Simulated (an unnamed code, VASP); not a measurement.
**SiC: VASP beside the unnamed code**

One calculation is typed for both programs; each brings its own data sets and cutoff. How far apart do they land? The cell comes out of the VASP series on this material, whose earlier steps may have relaxed, scaled or displaced it; both programs get it as it stands.

Calculated with the unnamed code; plane waves, with VASP 6.6.1 beside it; zone-centre phonons at LDA and band structure at HSE06.

### 1. Starting point

It takes space group F-43m (No. 216, cubic). The conventional cell has a = 4.358 Å, b = 4.358 Å, c = 4.358 Å, α = 90.00°, β = 90.00°, γ = 90.00°. Nearest to Si lie 4 C at 1.89 Å. Nearest to C lie 4 Si at 1.89 Å. Farther neighbours are not listed.

Coordinates:

```cif
data_structure
_symmetry_space_group_name_H-M 'F-43m'
_symmetry_Int_Tables_number 216
_cell_length_a 4.3580
_cell_length_b 4.3580
_cell_length_c 4.3580
_cell_angle_alpha 90.000
_cell_angle_beta 90.000
_cell_angle_gamma 90.000
_cell_volume 82.77
loop_
_atom_site_label
_atom_site_type_symbol
_atom_site_symmetry_multiplicity
_atom_site_Wyckoff_symbol
_atom_site_fract_x
_atom_site_fract_y
_atom_site_fract_z
_atom_site_occupancy
Si1 Si 4 a 0.00000 0.00000 0.00000 1
C1 C 4 d 0.25000 0.25000 0.75000 1
```

### 2. VASP: zone-centre phonons, LDA

Second derivatives magnify differences that forces hide, and they need a tight electronic threshold.

Lines of VASP's logs that name or quote its potential files are left out.

INCAR

```
SYSTEM = SiC
PREC = Accurate
ENCUT = 520
EDIFF = 1E-08
NELM = 100
ISMEAR = 0
SIGMA = 0.02
LREAL = .FALSE.
ALGO = Normal
GGA = CA
NBANDS = 10
LORBIT = 11
LWAVE = .FALSE.
LCHARG = .FALSE.
KPAR = 4
IBRION = 8
LEPSILON = .TRUE.
```

POSCAR

```
SiC
1.0
    0.0000000000      2.1790000000      2.1790000000
    2.1790000000      0.0000000000      2.1790000000
    2.1790000000      2.1790000000      0.0000000000
Si C
1 1
Direct
    0.0000000000      0.0000000000      0.0000000000
    0.2500000000      0.2500000000      0.2500000000
```

KPOINTS

```
Automatic mesh
0
Gamma
16 16 16
0 0 0
```

The projector-augmented-wave data sets are Si and C (LDA family, release 64).

Launch:

```
$ mpirun -np 4 vasp_std
```

Numbers of over 12 decimals in the logs are rounded to 6 here.

What it wrote:

```text
[banner, memory and clock lines left out]
running    4 mpi-ranks, on    1 nodes
 distrk:  each k-point on    1 cores,    4 groups
 distr:  one band on    1 cores,    1 groups

 POSCAR found type information on POSCAR SiC
 POSCAR found :  2 types and       2 ions
 LDA part: xc-table for (Slater(with rela. corr.)+CA(PZ))
 , standard interpolation
 POSCAR, INCAR and KPOINTS ok, starting setup
 FFT: planning ... GRIDC
 FFT: planning ... GRID_SOFT
 FFT: planning ... GRID
 WAVECAR not read
 entering main loop
       N       E                     dE             d eps       ncg     rms          rms(c)
DAV:   1     0.182152821477E+01    0.18215E+01   -0.39856E+03  3012   0.669E+02
DAV:   2    -0.180832106176E+02   -0.19905E+02   -0.18827E+02  3826   0.112E+02
DAV:   3    -0.186699072900E+02   -0.58670E+00   -0.58586E+00  3470   0.169E+01
DAV:   4    -0.186723622484E+02   -0.24550E-02   -0.24547E-02  3338   0.137E+00
DAV:   5    -0.186723750993E+02   -0.12851E-04   -0.12851E-04  3390   0.903E-02    0.906E+00
DAV:   6    -0.167281246225E+02    0.19443E+01   -0.75053E+00  3034   0.131E+01    0.398E+00
DAV:   7    -0.166589342321E+02    0.69190E-01   -0.36735E-01  3428   0.381E+00    0.179E+00
DAV:   8    -0.166384513669E+02    0.20483E-01   -0.26705E-02  3080   0.106E+00    0.176E-01
DAV:   9    -0.166380832515E+02    0.36812E-03   -0.18149E-03  3592   0.247E-01    0.948E-02
DAV:  10    -0.166380982332E+02   -0.14982E-04   -0.11535E-04  3094   0.714E-02    0.313E-02
DAV:  11    -0.166380984638E+02   -0.23057E-06   -0.37868E-06  3460   0.128E-02    0.124E-02
DAV:  12    -0.166380982402E+02    0.22361E-06   -0.64297E-07  3038   0.422E-03    0.677E-04
DAV:  13    -0.166380982436E+02   -0.34328E-08   -0.27532E-08  3210   0.107E-03
   1 F= -.16638098E+02 E0= -.16638098E+02  d E =-.111890E-25
 Linear response reoptimize wavefunctions to high precision
DAV:   1    -0.166380982466E+02   -0.30268E-08   -0.41581E-10  2136   0.147E-04
DAV:   2    -0.166380982466E+02   -0.67075E-11   -0.13565E-11  1528   0.322E-05
 Linear response G [H, r] |phi>, progress :
  Direction:   1
       N       E                     dE             d eps       ncg     rms
RMM:   1    -0.408360420942E+02   -0.40836E+02   -0.49589E+01  7485   0.434E+01
RMM:   2    -0.323712096132E+02    0.84648E+01   -0.22046E+00  4663   0.113E+01
RMM:   3    -0.323897048079E+02   -0.18495E-01   -0.11529E-02  4801   0.111E+00
RMM:   4    -0.323907018498E+02   -0.99704E-03    0.13673E-03  5052   0.130E-01
RMM:   5    -0.323908532336E+02   -0.15138E-03    0.17375E-04  5033   0.172E-02
RMM:   6    -0.323908695353E+02   -0.16302E-04    0.17374E-05  5289   0.247E-03
RMM:   7    -0.323908711117E+02   -0.15764E-05    0.25784E-06  4982   0.466E-04
RMM:   8    -0.323908712273E+02   -0.11564E-06    0.97121E-07  4274   0.178E-04
RMM:   9    -0.323908712336E+02   -0.63009E-08    0.70689E-07  3688   0.147E-04
RMM:  10    -0.323908712585E+02   -0.24894E-07    0.31702E-06  3226   0.146E-04
RMM:  11    -0.323908712799E+02   -0.21361E-07   -0.21144E-06  2775   0.147E-04
RMM:  12    -0.323908712848E+02   -0.48750E-08    0.49237E-07  2058   0.146E-04
 Linear response G [H, r] |phi>, progress :
  Direction:   2
       N       E                     dE             d eps       ncg     rms
RMM:   1    -0.380437988948E+02   -0.38044E+02   -0.53478E+01  7519   0.410E+01
RMM:   2    -0.324366986872E+02    0.56071E+01   -0.14319E+00  4617   0.974E+00
RMM:   3    -0.324623656280E+02   -0.25667E-01   -0.15194E-03  4774   0.929E-01
RMM:   4    -0.324635200936E+02   -0.11545E-02    0.14318E-03  5023   0.106E-01
RMM:   5    -0.324636661024E+02   -0.14601E-03    0.17162E-04  5009   0.140E-02
RMM:   6    -0.324636818501E+02   -0.15748E-04    0.18481E-05  5246   0.208E-03
RMM:   7    -0.324636834161E+02   -0.15660E-05    0.27613E-06  4898   0.454E-04
RMM:   8    -0.324636835853E+02   -0.16915E-06    0.61670E-07  4193   0.222E-04
RMM:   9    -0.324636835876E+02   -0.23181E-08    0.15271E-06  3682   0.199E-04
RMM:  10    -0.324636836127E+02   -0.25142E-07    0.44517E-06  3324   0.199E-04
RMM:  11    -0.324636836205E+02   -0.77659E-08   -0.13853E-05  2748   0.198E-04
RMM:  12    -0.324636836427E+02   -0.22167E-07    0.21925E-06  2009   0.196E-04
 Linear response G [H, r] |phi>, progress :
  Direction:   3
       N       E                     dE             d eps       ncg     rms
RMM:   1    -0.258160899506E+02   -0.25816E+02    0.82489E+01  7158   0.422E+01
RMM:   2    -0.222743396042E+02    0.35418E+01   -0.22641E+00  4595   0.107E+01
RMM:   3    -0.222678316125E+02    0.65080E-02   -0.30579E-02  4711   0.109E+00
RMM:   4    -0.222673001556E+02    0.53146E-03   -0.37651E-04  5011   0.131E-01
RMM:   5    -0.222672986706E+02    0.14850E-05   -0.51260E-06  4964   0.180E-02
RMM:   6    -0.222672988742E+02   -0.20356E-06    0.80094E-07  5131   0.267E-03
RMM:   7    -0.222672989428E+02   -0.68675E-07    0.83256E-07  4726   0.493E-04
RMM:   8    -0.222672989028E+02    0.40069E-07    0.30609E-06  4190   0.169E-04
RMM:   9    -0.222672989123E+02   -0.95206E-08    0.44161E-07  3453   0.127E-04
RMM:  10    -0.222672989131E+02   -0.77398E-09    0.17057E-06  3107   0.125E-04
RMM:  11    -0.222672989134E+02   -0.31842E-09   -0.24931E-06  2624   0.125E-04
RMM:  12    -0.222672989123E+02    0.10596E-08    0.10330E-06  2064   0.125E-04
 Linear response to external field (no local field effect), progress :
[...]
change of polarisation eV/A/(eV/A) component  3 :     0.083    -0.071     0.388
 dielectric tensor                  component  3 :     0.724    -0.624     4.390
 Linear response to external field, progress :
  Direction:   1
       N       E                     dE             d eps       ncg     rms          rms(c)
RMM:   1    -0.351585959007E+00   -0.35159E+00   -0.14064E+00 28660   0.255E+00
RMM:   2    -0.360688936342E+00   -0.91030E-02   -0.27638E-03 19920   0.377E-01    0.878E-01
RMM:   3    -0.350760697381E+00    0.99282E-02   -0.50060E-03 19927   0.420E-01    0.509E-01
RMM:   4    -0.360033457734E+00   -0.92728E-02   -0.61536E-03 20083   0.468E-01    0.742E-02
RMM:   5    -0.362074197208E+00   -0.20407E-02   -0.13490E-04 20254   0.857E-02    0.956E-03
RMM:   6    -0.362164512076E+00   -0.90315E-04   -0.12991E-06 20955   0.868E-03    0.476E-03
RMM:   7    -0.362209645102E+00   -0.45133E-04   -0.83937E-08 20730   0.222E-03    0.299E-04
RMM:   8    -0.362213178901E+00   -0.35338E-05   -0.45920E-09 22037   0.417E-04    0.115E-04
RMM:   9    -0.362212310559E+00    0.86834E-06   -0.33010E-10 18377   0.130E-04    0.188E-05
RMM:  10    -0.362212493735E+00   -0.18318E-06   -0.19505E-11 12115   0.330E-05    0.656E-06
 change of polarisation eV/A/(eV/A) component  1 :     0.684     0.168     0.087
 dielectric tensor                  component  1 :     6.983     1.469     0.764
 Linear response to external field, progress :
  Direction:   2
       N       E                     dE             d eps       ncg     rms          rms(c)
RMM:   1    -0.351586465193E+00   -0.35159E+00   -0.14064E+00 28661   0.255E+00
RMM:   2    -0.360688972936E+00   -0.91025E-02   -0.27640E-03 19920   0.377E-01    0.878E-01
RMM:   3    -0.350760517011E+00    0.99285E-02   -0.50065E-03 19927   0.420E-01    0.509E-01
RMM:   4    -0.360033158636E+00   -0.92726E-02   -0.61535E-03 20078   0.468E-01    0.742E-02
RMM:   5    -0.362073922921E+00   -0.20408E-02   -0.13487E-04 20259   0.857E-02    0.957E-03
RMM:   6    -0.362164321403E+00   -0.90398E-04   -0.12949E-06 20954   0.868E-03    0.476E-03
RMM:   7    -0.362209441119E+00   -0.45120E-04   -0.83256E-08 20737   0.222E-03    0.298E-04
RMM:   8    -0.362212989322E+00   -0.35482E-05   -0.38412E-09 22030   0.416E-04    0.114E-04
RMM:   9    -0.362212120882E+00    0.86844E-06   -0.37789E-10 18400   0.130E-04    0.207E-05
RMM:  10    -0.362212294131E+00   -0.17325E-06   -0.16559E-10 12070   0.313E-05    0.795E-06
 change of polarisation eV/A/(eV/A) component  2 :     0.096     0.684     0.139
 dielectric tensor                  component  2 :     0.842     6.983     1.213
 Linear response to external field, progress :
  Direction:   3
       N       E                     dE             d eps       ncg     rms          rms(c)
RMM:   1    -0.351586480264E+00   -0.35159E+00   -0.14064E+00 28660   0.255E+00
RMM:   2    -0.360688972050E+00   -0.91025E-02   -0.27640E-03 19920   0.377E-01    0.878E-01
RMM:   3    -0.350760526323E+00    0.99284E-02   -0.50065E-03 19928   0.420E-01    0.509E-01
RMM:   4    -0.360033163435E+00   -0.92726E-02   -0.61536E-03 20081   0.468E-01    0.742E-02
RMM:   5    -0.362073921905E+00   -0.20408E-02   -0.13487E-04 20251   0.857E-02    0.957E-03
RMM:   6    -0.362164321330E+00   -0.90399E-04   -0.12932E-06 20953   0.868E-03    0.476E-03
RMM:   7    -0.362209440788E+00   -0.45119E-04   -0.83223E-08 20729   0.222E-03    0.298E-04
RMM:   8    -0.362212989783E+00   -0.35490E-05   -0.38383E-09 22047   0.416E-04    0.114E-04
RMM:   9    -0.362212120887E+00    0.86890E-06   -0.47496E-10 18339   0.130E-04    0.207E-05
RMM:  10    -0.362212294229E+00   -0.17334E-06   -0.34523E-10 12115   0.313E-05    0.796E-06
 change of polarisation eV/A/(eV/A) component  3 :     0.084     0.171     0.684
 dielectric tensor                  component  3 :     0.737     1.496     6.983
 Linear response DOF=           2
 Linear response progress:
  Degree of freedom:   1/  2
       N       E                     dE             d eps       ncg     rms          rms(c)
RMM:   1    -0.163171349766E-01   -0.16317E-01   -0.69360E-03 29393   0.872E-01
RMM:   2    -0.143118769156E-01    0.20053E-02   -0.69549E-04 19128   0.194E-01    0.129E-01
RMM:   3    -0.142006881079E-01    0.11119E-03   -0.25709E-06 19477   0.461E-02    0.737E-02
RMM:   4    -0.142598673252E-01   -0.59179E-04   -0.50051E-06 19625   0.454E-02    0.846E-03
RMM:   5    -0.142535382713E-01    0.63291E-05   -0.41673E-06 19954   0.767E-03    0.130E-03
RMM:   6    -0.142509525385E-01    0.25857E-05    0.11599E-07 20435   0.758E-04    0.624E-04
RMM:   7    -0.142496002588E-01    0.13523E-05    0.35619E-07 20409   0.241E-04    0.707E-05
RMM:   8    -0.142497140641E-01   -0.11381E-06   -0.11675E-08 21172   0.439E-05    0.187E-05
RMM:   9    -0.142497402079E-01   -0.26144E-07   -0.12443E-08 21282   0.176E-05    0.332E-06
RMM:  10    -0.142497339194E-01    0.62885E-08   -0.28272E-08 19862   0.747E-06    0.978E-07
 first order change of Fermi-energy   0.20892E-04
 force on displaced ion       1 direction 1 : -18.816   0.000   0.000
 Born effective charge ion    1 direction 1 :   2.700   0.000   0.000
 Linear response progress:
  Degree of freedom:   2/  2
       N       E                     dE             d eps       ncg     rms          rms(c)
RMM:   1    -0.125833330768E+00   -0.12583E+00    0.55932E-02 27408   0.208E+00
RMM:   2    -0.122798140013E+00    0.30352E-02   -0.24153E-03 19004   0.406E-01    0.203E-01
RMM:   3    -0.122851176539E+00   -0.53037E-04   -0.72678E-04 18654   0.170E-01    0.100E-01
RMM:   4    -0.123873968006E+00   -0.10228E-02   -0.56552E-04 18779   0.142E-01    0.185E-02
RMM:   5    -0.123851475044E+00    0.22493E-04   -0.67904E-06 19894   0.220E-02    0.182E-03
RMM:   6    -0.123858767826E+00   -0.72928E-05   -0.17383E-08 20605   0.243E-03    0.914E-04
RMM:   7    -0.123854181627E+00    0.45862E-05    0.71660E-08 20449   0.504E-04    0.917E-05
RMM:   8    -0.123854862917E+00   -0.68129E-06   -0.12008E-08 20650   0.103E-04    0.296E-05
RMM:   9    -0.123854809083E+00    0.53834E-07   -0.18581E-08 21572   0.314E-05    0.341E-06
RMM:  10    -0.123854827593E+00   -0.18511E-07   -0.99628E-09 21118   0.111E-05    0.184E-06
RMM:  11    -0.123854826393E+00    0.12001E-08   -0.13695E-08 16476   0.849E-06    0.158E-07
 first order change of Fermi-energy   0.69546E-04
 force on displaced ion       2 direction 1 : -18.819  -0.000  -0.000
 Born effective charge ion    2 direction 1 :  -2.700   0.000   0.000
 Born effective charges drift removed
 Linear response finished
```

Hardware: 4 MPI ranks of Intel Xeon 6975P-C (Granite Rapids), shared host.

OUTCAR, selected parts (step 2):

```text
ion  position               nearest neighbor table
   1  0.000  0.000  0.000-   2 1.89   2 1.89   2 1.89   2 1.89
   2  0.250  0.250  0.250-   1 1.89   1 1.89   1 1.89   1 1.89

  LATTYP: Found a face centered cubic cell.
 ALAT       =     4.3580000000

 Subroutine GETGRP returns: Found 24 space group operations
 (whereof 24 operations were pure point group operations)

The static configuration has the point symmetry T_d .

 Found    145 irreducible k-points:

   k-points           NKPTS =    145   k-points in BZ     NKDIM =    145   number of bands    NBANDS=     10

   dimension x,y,z NGX =    24 NGY =   24 NGZ =   24
   dimension x,y,z NGXF=    48 NGYF=   48 NGZF=   48

   ENCUT  =  520.0 eV  38.22 Ry    6.18 a.u.   5.73  5.73  5.73*2*pi/ulx,y,z

   NELECT =       8.0000    total number of electrons

 k-points in reciprocal lattice and weights: Automatic mesh
   0.00000000  0.00000000  0.00000000       0.000
   0.06250000  0.00000000  0.00000000       0.002
   0.12500000  0.00000000  0.00000000       0.002
   0.18750000  0.00000000  0.00000000       0.002
   0.25000000  0.00000000  0.00000000       0.002
   0.31250000  0.00000000  0.00000000       0.002
   0.37500000  0.00000000  0.00000000       0.002
   0.43750000  0.00000000  0.00000000       0.002
   0.50000000  0.00000000  0.00000000       0.001
[...]
-0.31250000  0.50000000  0.18750000       0.003
  -0.25000000  0.50000000  0.25000000       0.001

 average (electrostatic) potential at core
       1 -81.9320       2 -49.0317

  Total       -0.5209706     -0.5209706     -0.5209706     -0.0000000     -0.0000000      0.0000000
  in kB      -40.3387190    -40.3387190    -40.3387190     -0.0000000     -0.0000000      0.0000000
  external PRESSURE =     -40.3387190 kB  Pullay stress =       0.0000000 kB

  energy-cutoff  :      520.00
  volume of cell :       20.69
      direct lattice vectors                 reciprocal lattice vectors
     0.000000000  2.179000000  2.179000000    -0.229463056  0.229463056  0.229463056
     2.179000000  0.000000000  2.179000000     0.229463056 -0.229463056  0.229463056
     2.179000000  2.179000000  0.000000000     0.229463056  0.229463056 -0.229463056

 POSITION                                       TOTAL-FORCE (eV/Angst)
 -----------------------------------------------------------------------------------
      0.00000      0.00000      0.00000         0.000000      0.000000      0.000000
      1.08950      1.08950      1.08950        -0.000000     -0.000000     -0.000000
 -----------------------------------------------------------------------------------
    total drift:                                0.000000      0.000000      0.000000

 MACROSCOPIC STATIC DIELECTRIC TENSOR (including local field effects in DFT)
 ------------------------------------------------------
           6.983159    -0.000000    -0.000000
          -0.000000     6.983159     0.000000
          -0.000000    -0.000000     6.983159
 ------------------------------------------------------

 PIEZOELECTRIC TENSOR (including local field effects)  for field in x, y, z        (C/m^2)
          XX          YY          ZZ          XY          YZ          ZX
  --------------------------------------------------------------------------------
  x    -0.00000     0.00000    -0.00000     0.00000    -0.97790     0.00000
  y     0.00000    -0.00000    -0.00000     0.00000     0.00000    -0.97790
  z     0.00000     0.00000    -0.00000    -0.97790     0.00000     0.00000

 BORN EFFECTIVE CHARGES (including local field effects) (in |e|, cummulative output)
 ---------------------------------------------------------------------------------
 ion    1
    1     2.69962     0.00000     0.00000
    2     0.00000     2.69962     0.00000
    3     0.00000     0.00000     2.69962
 ion    2
    1    -2.69962     0.00000     0.00000
    2     0.00000    -2.69962     0.00000
    3     0.00000     0.00000    -2.69962

 Eigenvectors and eigenvalues of the dynamical matrix
 ----------------------------------------------------

   1 f  =   23.380942 THz   146.906793 2PiTHz  779.904285 cm-1    96.695764 meV
             X         Y         Z           dx          dy          dz
      0.000000  0.000000  0.000000    -0.547292    0.000000    0.000000
      1.089500  1.089500  1.089500     0.836942    0.000000    0.000000

   2 f  =   23.380942 THz   146.906793 2PiTHz  779.904285 cm-1    96.695764 meV
             X         Y         Z           dx          dy          dz
      0.000000  0.000000  0.000000     0.000000    0.547292    0.000000
      1.089500  1.089500  1.089500     0.000000   -0.836942    0.000000

   3 f  =   23.380942 THz   146.906793 2PiTHz  779.904285 cm-1    96.695764 meV
             X         Y         Z           dx          dy          dz
      0.000000  0.000000  0.000000     0.000000    0.000000   -0.547292
      1.089500  1.089500  1.089500     0.000000    0.000000    0.836942

   4 f/i=    0.000714 THz     0.004485 2PiTHz    0.023813 cm-1     0.002952 meV
             X         Y         Z           dx          dy          dz
      0.000000  0.000000  0.000000     0.000000   -0.836942    0.000000
      1.089500  1.089500  1.089500     0.000000   -0.547292    0.000000

   5 f/i=    0.000714 THz     0.004485 2PiTHz    0.023813 cm-1     0.002952 meV
             X         Y         Z           dx          dy          dz
      0.000000  0.000000  0.000000     0.000000    0.000000    0.836942
      1.089500  1.089500  1.089500     0.000000    0.000000    0.547292

   6 f/i=    0.000714 THz     0.004485 2PiTHz    0.023813 cm-1     0.002952 meV
             X         Y         Z           dx          dy          dz
      0.000000  0.000000  0.000000    -0.836942    0.000000    0.000000
      1.089500  1.089500  1.089500    -0.547292    0.000000    0.000000

 MACROSCOPIC STATIC DIELECTRIC TENSOR IONIC CONTRIBUTION
 ------------------------------------------------------
           3.386937    -0.000000     0.000000
          -0.000000     3.386937     0.000000
           0.000000     0.000000     3.386937
 ------------------------------------------------------

 ELASTIC MODULI CONTR FROM IONIC RELAXATION (kBar)
 Direction    XX          YY          ZZ          XY          YZ          ZX
 --------------------------------------------------------------------------------
 XX          -0.0000      0.0000      0.0000      0.0000     -0.0000      0.0000
 YY           0.0000     -0.0000      0.0000      0.0000      0.0000     -0.0000
 ZZ           0.0000      0.0000     -0.0000     -0.0000      0.0000      0.0000
 XY           0.0000      0.0000     -0.0000   -218.3082     -0.0000     -0.0000
 YZ          -0.0000      0.0000      0.0000     -0.0000   -218.3082      0.0000
 ZX           0.0000     -0.0000      0.0000     -0.0000      0.0000   -218.3082
 --------------------------------------------------------------------------------

 PIEZOELECTRIC TENSOR IONIC CONTR  for field in x, y, z        (C/m^2)
          XX          YY          ZZ          XY          YZ          ZX
  --------------------------------------------------------------------------------
  x     0.00000    -0.00000    -0.00000     0.00000     0.80912    -0.00000
  y    -0.00000     0.00000    -0.00000     0.00000    -0.00000     0.80912
  z    -0.00000    -0.00000     0.00000     0.80912     0.00000     0.00000
```

(Continued in part 2 of 2.)

[Lines on the potential files, build, host, timing and source positions are cut from VASP's logs without a mark.]

[Logs are printed without paths, hosts, clocks, repeated set-up lines and the standing remarks that a program may print on its own settings, such as how far it seeks lower states.]

[Hosts, paths, dates, database ids (printed as entryN), source tags and the programs' standing remarks are cut or masked in the printed files.]
